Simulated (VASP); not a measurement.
# K3Li (Fm-3m) in VASP: notebook, part 2 of 2

VASP 6.6.1. The steps go on from the part before.

## 3. Single point, LDA

This run uses another cell than the first one, of 52.04 Å³/atom.

Input file INCAR:

```
SYSTEM = K3Li
PREC = Accurate
ENCUT = 520
EDIFF = 1E-6
ISMEAR = -1
SIGMA = 0.3
LREAL = .False.
LASPH = .True.
NELM = 60
ALGO = Normal
ISIF = 2
LWAVE = .False.
LCHARG = .False.
GGA = CA
NBANDS = 23
```

Input file KPOINTS:

```
regular mesh
0
Gamma
  3 3 3
  0 0 0
```

Input file POSCAR:

```
K3Li
1.0
    0.0000000000      4.7037858261      4.7037858261
    4.7037858261      0.0000000000      4.7037858261
    4.7037858261      4.7037858261      0.0000000000
K Li
3 1
Direct
    0.2500000000      0.2500000000      0.2500000000
    0.7500000000      0.7500000000      0.7500000000
    0.5000000000      0.5000000000      0.5000000000
    0.0000000000      0.0000000000      0.0000000000
```

Potentials or basis: VASP PAW LDA potentials, release 64 (K_sv, Li_sv).

Command:

```sh
cat potpaw_LDA.64/K_sv/POTCAR potpaw_LDA.64/Li_sv/POTCAR > POTCAR
mpirun -np 1 vasp_std > vasp.out
```

OUTCAR:

```text
SYSTEM = K3Li
   PREC = Accurate
   ENCUT = 520
   EDIFF = 1E-6
   ISMEAR = -1
   LREAL = .False.
   LASPH = .True.
   NELM = 60
   ISIF = 2
   GGA = CA

 ion  position               nearest neighbor table
   1  0.250  0.250  0.250-
   2  0.750  0.750  0.750-
   3  0.500  0.500  0.500-
   4  0.000  0.000  0.000-

  LATTYP: Found a face centered cubic cell.
 ALAT       =     9.4075716522

  Lattice vectors:

 A1 = (   0.0000000000,   4.7037858261,   4.7037858261)
 A2 = (   4.7037858261,   0.0000000000,   4.7037858261)
 A3 = (   4.7037858261,   4.7037858261,   0.0000000000)

Analysis of symmetry for initial positions (statically):
=====================================================================
 Subroutine PRICEL returns:
 Original cell was already a primitive cell.

 Routine SETGRP: Setting up the symmetry group for a
 face centered cubic supercell.

 Subroutine GETGRP returns: Found 48 space group operations
 (whereof 48 operations were pure point group operations)
 out of a pool of 48 trial point group operations.

The static configuration has the point symmetry O_h .

Analysis of symmetry for dynamics (positions and initial velocities):
=====================================================================
 Subroutine PRICEL returns:
 Original cell was already a primitive cell.

 Routine SETGRP: Setting up the symmetry group for a
 face centered cubic supercell.

 Subroutine GETGRP returns: Found 48 space group operations
 (whereof 48 operations were pure point group operations)
 out of a pool of 48 trial point group operations.

The dynamic configuration has the point symmetry O_h .

 Subroutine INISYM returns: Found 48 space group operations
 (whereof 48 operations are pure point group operations),
 and found     1 'primitive' translations

----------------------------------------------------------------------------------------

                                     Primitive cell

  volume of cell :     208.1482

  direct lattice vectors                    reciprocal lattice vectors
     0.000000000  4.703785826  4.703785826    -0.106297357  0.106297357  0.106297357
     4.703785826  0.000000000  4.703785826     0.106297357 -0.106297357  0.106297357
     4.703785826  4.703785826  0.000000000     0.106297357  0.106297357 -0.106297357

  length of vectors
     6.652157710  6.652157710  6.652157710     0.184112423  0.184112423  0.184112423

  position of ions in fractional coordinates (direct lattice)
     0.250000000  0.250000000  0.250000000
     0.750000000  0.750000000  0.750000000
     0.500000000  0.500000000  0.500000000
     0.000000000  0.000000000  0.000000000

  ion indices of the primitive-cell ions
   primitive index   ion index
                 1           1
                 2           2
                 3           3
                 4           4

----------------------------------------------------------------------------------------

 KPOINTS: regular mesh

Automatic generation of k-mesh.
 Grid dimensions read from file:
 generate k-points for:    3    3    3

 Generating k-lattice:

  Cartesian coordinates                     Fractional coordinates (reciprocal lattice)
    -0.035432452  0.035432452  0.035432452     0.333333333  0.000000000  0.000000000
     0.035432452 -0.035432452  0.035432452     0.000000000  0.333333333  0.000000000
     0.035432452  0.035432452 -0.035432452     0.000000000  0.000000000  0.333333333

  Length of vectors
     0.061370808  0.061370808  0.061370808

  Shift w.r.t. Gamma in fractional coordinates (k-lattice)
     0.000000000  0.000000000  0.000000000

 Subroutine IBZKPT returns following result:
 ===========================================

 Found      4 irreducible k-points:

 Following reciprocal coordinates:
            Coordinates               Weight
  0.000000  0.000000  0.000000      1.000000
  0.333333  0.000000  0.000000      8.000000
  0.333333  0.333333  0.000000      6.000000
 -0.333333  0.333333  0.000000     12.000000
   k-points           NKPTS =      4   k-points in BZ     NKDIM =      4   number of bands    NBANDS=     23
   number of dos      NEDOS =    301   number of ions     NIONS =      4
   total plane-waves  NPLWV = 125000
   dimension x,y,z NGX =    50 NGY =   50 NGZ =   50
   dimension x,y,z NGXF=   100 NGYF=  100 NGZF=  100
   ions per type =               3   1
   NGX,Y,Z   is equivalent  to a cutoff of  12.50, 12.50, 12.50 a.u.
   NGXF,Y,Z  is equivalent  to a cutoff of  24.99, 24.99, 24.99 a.u.
 SYSTEM =  K3Li
   PREC   = accura    normal or accurate (medium, high low for compatibility)
   ISTART =      0    job   : 0-new  1-cont  2-samecut
   ICHARG =      2    charge: 1-file 2-atom 10-const
   ISPIN  =      1    spin polarized calculation?
   LNONCOLLINEAR =      F non collinear calculations
   LSORBIT =      F    spin-orbit coupling
   LASPH  =      T    aspherical Exc in radial PAW
   ENCUT  =  520.0 eV  38.22 Ry    6.18 a.u.  12.37 12.37 12.37*2*pi/ulx,y,z
   NELM   =     60;   NELMIN=  2; NELMDL= -5     # of ELM steps
   EDIFF  = 0.1E-05   stopping-criterion for ELM
   LREAL  =      F    real-space projection
   EDIFFG = 0.1E-04   stopping-criterion for IOM
   NSW    =      0    number of steps for IOM
   IBRION =     -1    ionic relax: 0-MD 1-quasi-New 2-CG
   NFREE  =      0    steps in history (QN), initial steepest desc. (CG)
   ISIF   =      2    stress and relaxation
   ISYM   =      2    0-nonsym 1-usesym 2-fastsym
   POTIM  = 0.5000    time-step for ionic-motion
   TEBEG  =    0.0;   TEEND  =   0.0 temperature during run
   PSTRESS=    0.0 pullay stress
   NELECT =      30.0000    total number of electrons
   NUPDOWN=      -1.0000    fix difference up-down
   EMIN   =  10.00;   EMAX   =-10.00  energy-range for DOS
   EFERMI =   0.00;   METHOD = LEGACY
   ISMEAR =    -1;   SIGMA  =   0.30  broadening in eV -4-tet -1-fermi 0-gaus
   EFERMI_NEDOS =   21; number of points for ismear=-14 and -15
   IALGO  =     38    algorithm
   IMIX   =      4    mixing-type and parameters
     AMIX     =   0.40;   BMIX     =  1.00
     AMIX_MAG =   1.60;   BMIX_MAG =  1.00
  volume/ion in A,a.u.               =      52.04       351.16
  Fermi-wavevector in a.u.,A,eV,Ry     =   0.858337  1.622021 10.023983  0.736742
  Thomas-Fermi vector in A             =   1.975526
   LORBIT       =      0    0 simple, 1 ext, 2 COOP (PROOUT), +10 PAW based schemes
   GGA     = CA    functional components
   LHFCALC =     F    Hartree Fock is set to
   AEXX    =    0.0000 exact exchange contribution
   IVDW    =     0    specifies the selected vdW correction
   LEPSILON=     F    determine dielectric tensor
   LRPA    =     F    only Hartree local field effects (RPA)
 non-spin polarized calculation
  energy-cutoff  :      520.00
  volume of cell :      208.15
 maximum number of plane-waves:      5601
 NGX is ok and might be reduce to    50
   NGX = 25   NGY = 25   NGZ = 25

 number of electron      30.0000007 magnetization

 Free energy of the ion-electron system (eV)
  ---------------------------------------------------
  ext. energy  EPLUGINS =         0.00000000
  ---------------------------------------------------
  free energy    TOTEN  =        -5.58225543 eV

  energy without entropy =       -4.83184755  energy(sigma->0) =       -5.20705149

 E-fermi :  -0.0037     XC(G=0):  -6.4266

 val. band max:       -0.2007645223   @ k =   0.3333   0.0000   0.0000
 cond. band min:       0.2109105904   @ k =   0.3333   0.3333   0.0000
 fundamental gap:      0.4116751127
 Fermi energy:        -0.0036682127

 k-point     1 :       0.0000    0.0000    0.0000
  band No.  band energies     occupation
      1     -46.7495      2.00000
      2     -31.7069      2.00000
      3     -31.4551      2.00000
      4     -31.4516      2.00000
      5     -15.4457      2.00000
      6     -15.4457      2.00000
[... 15 lines left out ...]
     22       2.2963      0.00094
     23       3.2368      0.00004

 k-point     2 :       0.3333    0.0000    0.0000
  band No.  band energies     occupation
      1     -46.7495      2.00000
      2     -31.7066      2.00000
      3     -31.4545      2.00000
      4     -31.4526      2.00000
      5     -15.4500      2.00000
      6     -15.4500      2.00000
[... 15 lines left out ...]
     22       2.7817      0.00019
     23       2.9453      0.00011

 k-point     3 :       0.3333    0.3333    0.0000
  band No.  band energies     occupation
      1     -46.7495      2.00000
      2     -31.7064      2.00000
      3     -31.4546      2.00000
      4     -31.4526      2.00000
      5     -15.4556      2.00000
      6     -15.4556      2.00000
[... 15 lines left out ...]
     22       3.2597      0.00004
     23       3.8986      0.00000

 k-point     4 :      -0.3333    0.3333    0.0000
  band No.  band energies     occupation
      1     -46.7495      2.00000
      2     -31.7063      2.00000
      3     -31.4537      2.00000
      4     -31.4536      2.00000
      5     -15.4550      2.00000
      6     -15.4528      2.00000
[... 15 lines left out ...]
     22       3.3602      0.00003
     23       3.4071      0.00002

------------------------ aborting loop because EDIFF is reached ----------------------------------------

  FORCE on cell =-STRESS in cart. coord.  units (eV):
  Direction    XX          YY          ZZ          XY          YZ          ZX
  --------------------------------------------------------------------------------------
  -------------------------------------------------------------------------------------
  Total       -0.0430971     -0.0430971     -0.0430971      0.0000000     -0.0000000      0.0000000
  in kB       -0.3317309     -0.3317309     -0.3317309      0.0000000     -0.0000000      0.0000000
  external PRESSURE =      -0.3317309 kB  Pullay stress =       0.0000000 kB

 VOLUME and BASIS-vectors are now :
 -----------------------------------------------------------------------------
  energy-cutoff  :      520.00
  volume of cell :      208.15
      direct lattice vectors                 reciprocal lattice vectors
     0.000000000  4.703785826  4.703785826    -0.106297357  0.106297357  0.106297357
     4.703785826  0.000000000  4.703785826     0.106297357 -0.106297357  0.106297357
     4.703785826  4.703785826  0.000000000     0.106297357  0.106297357 -0.106297357

 POSITION                                       TOTAL-FORCE (eV/Angst)
 -----------------------------------------------------------------------------------
      2.35189      2.35189      2.35189        -0.000000     -0.000000     -0.000000
      7.05568      7.05568      7.05568         0.000000     -0.000000      0.000000
      4.70379      4.70379      4.70379        -0.000000      0.000000     -0.000000
      0.00000      0.00000      0.00000        -0.000000      0.000000     -0.000000
 -----------------------------------------------------------------------------------
    total drift:                               -0.000000      0.000000      0.000000

  FREE ENERGIE OF THE ION-ELECTRON SYSTEM (eV)
  ---------------------------------------------------
  free  energy   TOTEN  =        -5.5822554274 eV

  energy  without entropy=       -4.8318475501  energy(sigma->0) =       -5.20705149
```

Run time: 38 s. Hardware: 1 thread of Intel Xeon 8259CL, shared host; peak memory 0.26 GiB.

Results:

```
Free energy            : -5.5823 eV
Band gap on the k mesh : zero (bands 15 and 16 overlap by 1.64 eV)
```

Caveat: the k points lie up to 0.39 Å⁻¹ apart, too coarse for converged energies and pressures of a metal; the cutoff is under 1.25 times the usual one of these potentials, so pressure, stress and relaxed cells hold a basis-set (Pulay) error; so wide a smearing shifts energies and pressures.

The gap in the log of VASP goes by the Fermi energy; the results here count the filled bands.